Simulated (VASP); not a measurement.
# YSi2 (P6/mmm) in VASP: a series of runs

The runs below take YSi2 through single point, with PBEsol.

All numbers are computed with VASP 6.6.1; they aren't measurements. Logs are shortened: lines on timing, memory, paths and dates and some standing lists are left out, and cuts for length are marked.

### Step 1. The cell of the first run

Symmetry: P6/mmm, No. 191, hexagonal system. Conventional cell: a = 4.348 Å, b = 4.348 Å, c = 3.815 Å, α = 90.00°, β = 90.00°, γ = 120.00°. Within 4.1 Å of Y (site symmetry 6/mmm) lie 12 Si at 3.15 Å and 2 Y at 3.82 Å. Within 3.3 Å of Si (site symmetry -6m2) lie 3 Si at 2.51 Å and 6 Y at 3.15 Å.

### Step 2. Single point, PBEsol (20.82 Å³/atom)

INCAR

```
ALGO = Normal ; EDIFF = 1E-6
ENCUT = 520 ; GGA = PS
ISIF = 2 ; ISMEAR = 1
LASPH = True ; LCHARG = False
LREAL = False ; LWAVE = False
NBANDS = 16 ; NELM = 100
PREC = Accurate ; SIGMA = 0.35
```

KPOINTS

```
k-points
0
Gamma
  12 12 12
```

POSCAR

```
YSi2
1.0
    4.3480607069      0.0000000000      0.0000000000
   -2.1740303534      3.7655310294      0.0000000000
    0.0000000000      0.0000000000      3.8154232703
Y Si
1 2
Direct
    0.0000000000      0.0000000000      0.0000000000
    0.3333333333      0.6666666667      0.5000000000
    0.6666666667      0.3333333333      0.5000000000
```

Potentials or basis: VASP PAW PBE potentials, release 64 (Y_sv, Si).

Command:

```console
$ cat potpaw_PBE.64/Y_sv/POTCAR potpaw_PBE.64/Si/POTCAR > POTCAR
$ mpirun -np 1 vasp_std > vasp.out
```

OUTCAR:

```text
EDIFF = 1E-6
   ENCUT = 520
   GGA = PS
   ISIF = 2
   ISMEAR = 1
   LASPH = True
   LREAL = False
   NELM = 100
   PREC = Accurate

 ion  position               nearest neighbor table
   1  0.000  0.000  0.000-   2 3.15   3 3.15   2 3.15   3 3.15   2 3.15   2 3.15   3 3.15   3 3.15
                             3 3.15   3 3.15   2 3.15   2 3.15
   2  0.333  0.667  0.500-   3 2.51   3 2.51   3 2.51   1 3.15   1 3.15   1 3.15   1 3.15   1 3.15
                             1 3.15
   3  0.667  0.333  0.500-   2 2.51   2 2.51   2 2.51   1 3.15   1 3.15   1 3.15   1 3.15   1 3.15
                             1 3.15

  LATTYP: Found a hexagonal cell.
 ALAT       =     4.3480607069
 C/A-ratio  =     0.8775000000

  Lattice vectors:

 A1 = (   4.3480607069,   0.0000000000,   0.0000000000)
 A2 = (  -2.1740303534,   3.7655310294,   0.0000000000)
 A3 = (   0.0000000000,   0.0000000000,   3.8154232703)

Analysis of symmetry for initial positions (statically):
=====================================================================
 Subroutine PRICEL returns:
 Original cell was already a primitive cell.

 Routine SETGRP: Setting up the symmetry group for a
 hexagonal supercell.

 Subroutine GETGRP returns: Found 24 space group operations
 (whereof 24 operations were pure point group operations)
 out of a pool of 24 trial point group operations.

The static configuration has the point symmetry D_6h.

Analysis of symmetry for dynamics (positions and initial velocities):
=====================================================================
 Subroutine PRICEL returns:
 Original cell was already a primitive cell.

 Routine SETGRP: Setting up the symmetry group for a
 hexagonal supercell.

 Subroutine GETGRP returns: Found 24 space group operations
 (whereof 24 operations were pure point group operations)
 out of a pool of 24 trial point group operations.

The dynamic configuration has the point symmetry D_6h.

 Subroutine INISYM returns: Found 24 space group operations
 (whereof 24 operations are pure point group operations),
 and found     1 'primitive' translations

----------------------------------------------------------------------------------------

                                     Primitive cell

  volume of cell :      62.4690

  direct lattice vectors                    reciprocal lattice vectors
     4.348060707  0.000000000  0.000000000     0.229987589  0.132783397  0.000000000
    -2.174030353  3.765531029  0.000000000     0.000000000  0.265566793  0.000000000
     0.000000000  0.000000000  3.815423270     0.000000000  0.000000000  0.262094119

  length of vectors
     4.348060707  4.348060707  3.815423270     0.265566793  0.265566793  0.262094119

  position of ions in fractional coordinates (direct lattice)
     0.000000000  0.000000000  0.000000000
     0.333333333  0.666666667  0.500000000
     0.666666667  0.333333333  0.500000000

  ion indices of the primitive-cell ions
   primitive index   ion index
                 1           1
                 2           2
                 3           3

----------------------------------------------------------------------------------------

 KPOINTS: k-points

Automatic generation of k-mesh.
 Grid dimensions read from file:
 generate k-points for:   12   12   12

 Generating k-lattice:

  Cartesian coordinates                     Fractional coordinates (reciprocal lattice)
     0.019165632  0.011065283  0.000000000     0.083333333  0.000000000  0.000000000
     0.000000000  0.022130566  0.000000000     0.000000000  0.083333333  0.000000000
     0.000000000  0.000000000  0.021841177     0.000000000  0.000000000  0.083333333

  Length of vectors
     0.022130566  0.022130566  0.021841177

  Shift w.r.t. Gamma in fractional coordinates (k-lattice)
     0.000000000  0.000000000  0.000000000

 Subroutine IBZKPT returns following result:
 ===========================================

 Found    133 irreducible k-points:

 Following reciprocal coordinates:
            Coordinates               Weight
  0.000000  0.000000  0.000000      1.000000
  0.083333  0.000000  0.000000      6.000000
  0.166667  0.000000  0.000000      6.000000
  0.250000  0.000000  0.000000      6.000000
  0.333333  0.000000  0.000000      6.000000
  0.416667  0.000000  0.000000      6.000000
[... 16 lines left out ...]
  0.250000  0.000000  0.083333     12.000000
  0.333333  0.000000  0.083333     12.000000
 [... further k-points ...]
   k-points           NKPTS =    133   k-points in BZ     NKDIM =    133   number of bands    NBANDS=     16
   number of dos      NEDOS =    301   number of ions     NIONS =      3
   total plane-waves  NPLWV =  28672
   dimension x,y,z NGX =    32 NGY =   32 NGZ =   28
   dimension x,y,z NGXF=    64 NGYF=   64 NGZF=   56
   ions per type =               1   2
   NGX,Y,Z   is equivalent  to a cutoff of  12.24, 12.24, 12.20 a.u.
   NGXF,Y,Z  is equivalent  to a cutoff of  24.47, 24.47, 24.40 a.u.
 SYSTEM =  unknown system
   PREC   = accura    normal or accurate (medium, high low for compatibility)
   ISTART =      0    job   : 0-new  1-cont  2-samecut
   ICHARG =      2    charge: 1-file 2-atom 10-const
   ISPIN  =      1    spin polarized calculation?
   LNONCOLLINEAR =      F non collinear calculations
   LSORBIT =      F    spin-orbit coupling
   LASPH  =      T    aspherical Exc in radial PAW
   ENCUT  =  520.0 eV  38.22 Ry    6.18 a.u.   8.08  8.08  7.09*2*pi/ulx,y,z
   NELM   =    100;   NELMIN=  2; NELMDL= -5     # of ELM steps
   EDIFF  = 0.1E-05   stopping-criterion for ELM
   LREAL  =      F    real-space projection
   EDIFFG = 0.1E-04   stopping-criterion for IOM
   NSW    =      0    number of steps for IOM
   IBRION =     -1    ionic relax: 0-MD 1-quasi-New 2-CG
   NFREE  =      0    steps in history (QN), initial steepest desc. (CG)
   ISIF   =      2    stress and relaxation
   ISYM   =      2    0-nonsym 1-usesym 2-fastsym
   POTIM  = 0.5000    time-step for ionic-motion
   TEBEG  =    0.0;   TEEND  =   0.0 temperature during run
   PSTRESS=    0.0 pullay stress
   NELECT =      19.0000    total number of electrons
   NUPDOWN=      -1.0000    fix difference up-down
   EMIN   =  10.00;   EMAX   =-10.00  energy-range for DOS
   EFERMI =   0.00;   METHOD = LEGACY
   ISMEAR =     1;   SIGMA  =   0.35  broadening in eV -4-tet -1-fermi 0-gaus
   EFERMI_NEDOS =   21; number of points for ismear=-14 and -15
   IALGO  =     38    algorithm
   IMIX   =      4    mixing-type and parameters
     AMIX     =   0.40;   BMIX     =  1.00
     AMIX_MAG =   1.60;   BMIX_MAG =  1.00
  volume/ion in A,a.u.               =      20.82       140.52
  Fermi-wavevector in a.u.,A,eV,Ry     =   1.100959  2.080511 16.491770  1.212111
  Thomas-Fermi vector in A             =   2.237379
   LORBIT       =      0    0 simple, 1 ext, 2 COOP (PROOUT), +10 PAW based schemes
   GGA     = PS    functional components
   LHFCALC =     F    Hartree Fock is set to
   AEXX    =    0.0000 exact exchange contribution
   IVDW    =     0    specifies the selected vdW correction
   LEPSILON=     F    determine dielectric tensor
   LRPA    =     F    only Hartree local field effects (RPA)
 non-spin polarized calculation
 Methfessel and Paxton  Order N= 1 SIGMA  =   0.35
  energy-cutoff  :      520.00
  volume of cell :       62.47
 maximum number of plane-waves:      1700
   NGX = 17   NGY = 17   NGZ = 15

 number of electron      18.9999998 magnetization

 Free energy of the ion-electron system (eV)
  ---------------------------------------------------
  ext. energy  EPLUGINS =         0.00000000
  ---------------------------------------------------
  free energy    TOTEN  =       -19.87512791 eV

  energy without entropy =      -19.87100678  energy(sigma->0) =      -19.87375420

 E-fermi :   6.1020     XC(G=0): -10.3250

 val. band max:        6.0909019255   @ k =   0.1667   0.0833   0.0833
 cond. band min:       6.1202219805   @ k =   0.4167   0.0833   0.1667
 fundamental gap:      0.0293200550
 Fermi energy:         6.1020353065

 k-point     1 :       0.0000    0.0000    0.0000
  band No.  band energies     occupation
      1     -36.6225      2.00000
      2     -16.6422      2.00000
      3     -16.6422      2.00000
      4     -16.5498      2.00000
      5      -5.1178      2.00000
      6       2.8090      2.00000
[... 8 lines left out ...]
     15       9.8882     -0.00000
     16      10.1598     -0.00000

 k-point     2 :       0.0833    0.0000    0.0000
  band No.  band energies     occupation
      1     -36.6222      2.00000
      2     -16.6484      2.00000
      3     -16.6436      2.00000
      4     -16.5491      2.00000
      5      -5.0422      2.00000
      6       2.0538      2.00000
[... 8 lines left out ...]
     15      10.0118     -0.00000
     16      10.2863     -0.00000

 k-point     3 :       0.1667    0.0000    0.0000
  band No.  band energies     occupation
      1     -36.6215      2.00000
      2     -16.6652      2.00000
      3     -16.6473      2.00000
      4     -16.5471      2.00000
      5      -4.8190      2.00000
      6       1.0321      2.00000
[... 8 lines left out ...]
     15       9.9063     -0.00000
     16      10.5688     -0.00000

 k-point     4 :       0.2500    0.0000    0.0000
  band No.  band energies     occupation
      1     -36.6206      2.00000
      2     -16.6880      2.00000
      3     -16.6524      2.00000
      4     -16.5444      2.00000
      5      -4.4589      2.00000
      6       0.0555      2.00000
[... 8 lines left out ...]
     15       9.7422     -0.00000
     16      10.7641     -0.00000
[... 324 lines left out ...]
 k-point    22 :       0.1667    0.0000    0.0833
  band No.  band energies     occupation
      1     -36.6208      2.00000
      2     -16.6635      2.00000
      3     -16.6458      2.00000
      4     -16.5613      2.00000
      5      -4.7640      2.00000
      6       1.0751      2.00000
[... 8 lines left out ...]
     15       9.6175     -0.00000
     16      10.3620     -0.00000

 k-point    23 :       0.2500    0.0000    0.0833
  band No.  band energies     occupation
      1     -36.6199      2.00000
      2     -16.6860      2.00000
      3     -16.6508      2.00000
      4     -16.5583      2.00000
      5      -4.4106      2.00000
      6       0.0942      2.00000
[... 8 lines left out ...]
     15       9.9739     -0.00000
     16      10.6108     -0.00000

 k-point    24 :       0.3333    0.0000    0.0833
  band No.  band energies     occupation
      1     -36.6189      2.00000
      2     -16.7083      2.00000
      3     -16.6559      2.00000
      4     -16.5553      2.00000
      5      -3.9424      2.00000
      6      -0.8126      2.00000
[... 8 lines left out ...]
     15      10.2261     -0.00000
     16      10.7390     -0.00000

 [... further k-points ...]
[... 5 lines left out ...]
  --------------------------------------------------------------------------------------
  -------------------------------------------------------------------------------------
  Total       -4.3716401     -4.3716401     -1.2040785     -0.0000000      0.0000000      0.0000000
  in kB     -112.1218943   -112.1218943    -30.8816740     -0.0000000      0.0000000      0.0000000
  external PRESSURE =     -85.0418209 kB  Pullay stress =       0.0000000 kB

 VOLUME and BASIS-vectors are now :
 -----------------------------------------------------------------------------
  energy-cutoff  :      520.00
  volume of cell :       62.47
      direct lattice vectors                 reciprocal lattice vectors
     4.348060707  0.000000000  0.000000000     0.229987589  0.132783397  0.000000000
    -2.174030353  3.765531029  0.000000000     0.000000000  0.265566793  0.000000000
     0.000000000  0.000000000  3.815423270     0.000000000  0.000000000  0.262094119

 POSITION                                       TOTAL-FORCE (eV/Angst)
 -----------------------------------------------------------------------------------
      0.00000      0.00000      0.00000        -0.000000      0.000000      0.000000
     -0.00000      2.51035      1.90771         0.000000      0.000000      0.000000
      2.17403      1.25518      1.90771        -0.000000      0.000000      0.000000
 -----------------------------------------------------------------------------------
    total drift:                                0.000000     -0.000000      0.000000

  FREE ENERGIE OF THE ION-ELECTRON SYSTEM (eV)
  ---------------------------------------------------
  free  energy   TOTEN  =       -19.8751279142 eV

  energy  without entropy=      -19.8710067819  energy(sigma->0) =      -19.87375420
```

It took 68 s on 1 thread of AMD EPYC 9R45 (Zen 5), shared host; peak memory 0.26 GiB.

What came out:

```yaml
Free_energy: -19.8751 eV
Pressure: -8.5 GPa
Band_gap_on_the_k_mesh: zero (an odd number of electrons rules out a gap without spin polarisation)
```

Caveat: the stress differs along the axes, from -11 to -3 GPa; so wide a smearing shifts energies and pressures; the PAW data sets were made with another functional, which shifts forces and pressure a little.

### Step 3. Single point, PBEsol (20.82 Å³/atom)

INCAR

```
PREC = Accurate
ENCUT = 520
EDIFF = 1E-7
ISMEAR = 1
SIGMA = 0.35
LREAL = F
LASPH = T
NELM = 80
ALGO = Normal
ISIF = 2
LWAVE = F
LCHARG = F
GGA = PS
NBANDS = 16
```

KPOINTS

```
Automatic mesh
0
Gamma
  12 12 12
```

POSCAR

```
YSi2
1.0
    4.0936264969      0.0000000000      0.0000000000
   -2.0468132484      3.5451845399      0.0000000000
    0.0000000000      0.0000000000      4.3044482615
Y Si
1 2
Direct
    0.0000000000      0.0000000000      0.0000000000
    0.3333333333      0.6666666667      0.5000000000
    0.6666666667      0.3333333333      0.5000000000
```

Potentials or basis: VASP PAW PBE potentials, release 64 (Y_sv, Si).

Command:

```console
$ cat potpaw_PBE.64/Y_sv/POTCAR potpaw_PBE.64/Si/POTCAR > POTCAR
$ mpirun -np 1 vasp_std > vasp.out
```

Wall time 73 s (1 thread of AMD EPYC 9R45 (Zen 5), shared host); peak memory 0.26 GiB.

Results (log left out):

| Quantity | Value |
| --- | --- |
| Free energy | -19.9190 eV |
| Pressure | -7.4 GPa |
| Band gap on the k mesh | zero (an odd number of electrons rules out a gap without spin polarisation) |

Stress tensor (GPa, compression positive):
```
 -5.24   0.00   0.00
  0.00  -5.24   0.00
  0.00   0.00 -11.85
```

Levels at points of the mesh, in eV from the Fermi level:
```tsv
k point	band 8	band 9	band 10	band 11	band 12	band 13
(0.00, 0.00, 0.00)	-2.75	-1.52	-1.00	1.14	1.14	2.24
(0.50, 0.00, 0.00)	-2.70	-2.33	0.43	1.30	1.75	2.62
(0.00, 0.00, 0.50)	-2.41	-0.72	-0.72	-0.33	0.69	0.69
(0.50, 0.00, 0.50)	-3.12	-3.10	-0.50	2.48	3.43	3.64
```

Caveat: the stress differs along the axes, from -12 to -5 GPa; so wide a smearing shifts energies and pressures; the PAW data sets were made with another functional, which shifts forces and pressure a little.

### Step 4. Single point, PBEsol (20.82 Å³/atom)

INCAR

```
SYSTEM = YSi2
ALGO = Normal ; EDIFF = 1E-7
ENCUT = 520 ; GGA = PS
ISIF = 2 ; ISMEAR = 1
LASPH = .True. ; LCHARG = .False.
LREAL = .False. ; LWAVE = .False.
NBANDS = 16 ; NELM = 100
PREC = Accurate ; SIGMA = 0.35
```

KPOINTS

```
k-points
0
Gamma
  12 12 12
  0 0 0
```

POSCAR

```
YSi2
1.0
    4.1766964117      0.0000000000      0.0000000000
   -2.0883482058      3.6171251964      0.0000000000
    0.0000000000      0.0000000000      4.1349294476
Y Si
1 2
Direct
    0.0000000000      0.0000000000      0.0000000000
    0.3333333333      0.6666666667      0.5000000000
    0.6666666667      0.3333333333      0.5000000000
```

Command:

```console
$ cat potpaw_PBE.64/Y_sv/POTCAR potpaw_PBE.64/Si/POTCAR > POTCAR
$ mpirun -np 1 vasp_std > vasp.out
```

Run time: 81 s. Hardware: 1 thread of AMD EPYC 9R45 (Zen 5), shared host; peak memory 0.26 GiB.

Results (log left out):

* Free energy: -19.9822 eV
* Pressure: -7.9 GPa
* Band gap on the k mesh: zero (an odd number of electrons rules out a gap without spin polarisation)

Stress tensor (GPa, compression positive):
```
-7.44  0.00  0.00
 0.00 -7.44  0.00
 0.00  0.00 -8.95
```

Levels at points of the mesh, in eV from the Fermi level:
```csv
k point,band 7,band 8,band 9,band 10,band 11,band 12
"(0.00, 0.00, 0.00)",-3.13,-2.23,-1.46,-1.25,1.06,1.06
"(0.50, 0.00, 0.00)",-3.71,-2.42,-2.29,0.79,1.47,2.17
"(0.00, 0.00, 0.50)",-2.35,-2.35,-0.91,-0.91,-0.67,0.65
"(0.50, 0.00, 0.50)",-4.20,-3.10,-3.09,-0.47,2.95,3.30
```

Caveat: the cell stands under tension; so wide a smearing shifts energies and pressures; the PAW data sets were made with another functional, which shifts forces and pressure a little.

### Step 5. Summary

| cell | gap on the mesh (eV) | pressure (GPa) |
| --- | --- | --- |
| a = 4.348, b = 4.348, c = 3.815 Å, angles 90.0, 90.0, 120.0°, 3 atoms | none | -8.5 |
| a = 4.094, b = 4.094, c = 4.304 Å, angles 90.0, 90.0, 120.0°, 3 atoms | none | -7.4 |
| a = 4.177, b = 4.177, c = 4.135 Å, angles 90.0, 90.0, 120.0°, 3 atoms | none | -7.9 |

Alike in all rows: task single point; level PBEsol; potentials or basis VASP PAW PBE potentials, release 64 (Y_sv, Si); no spin polarisation; k mesh 12 × 12 × 12; cutoff (eV) 520; smearing methfessel-paxton 0.35 eV.

Caveats: so wide a smearing shifts energies and pressures; the PAW data sets were made with another functional, which shifts forces and pressure a little; the stress differs along the axes, from -11 to -3 GPa (at least some runs); the stress differs along the axes, from -12 to -5 GPa (at least some runs); the cell stands under tension (at least some runs).

Absolute energies hang on the potentials; compare differences alone.

The gap in the log of VASP goes by the Fermi energy; the results here count the filled bands.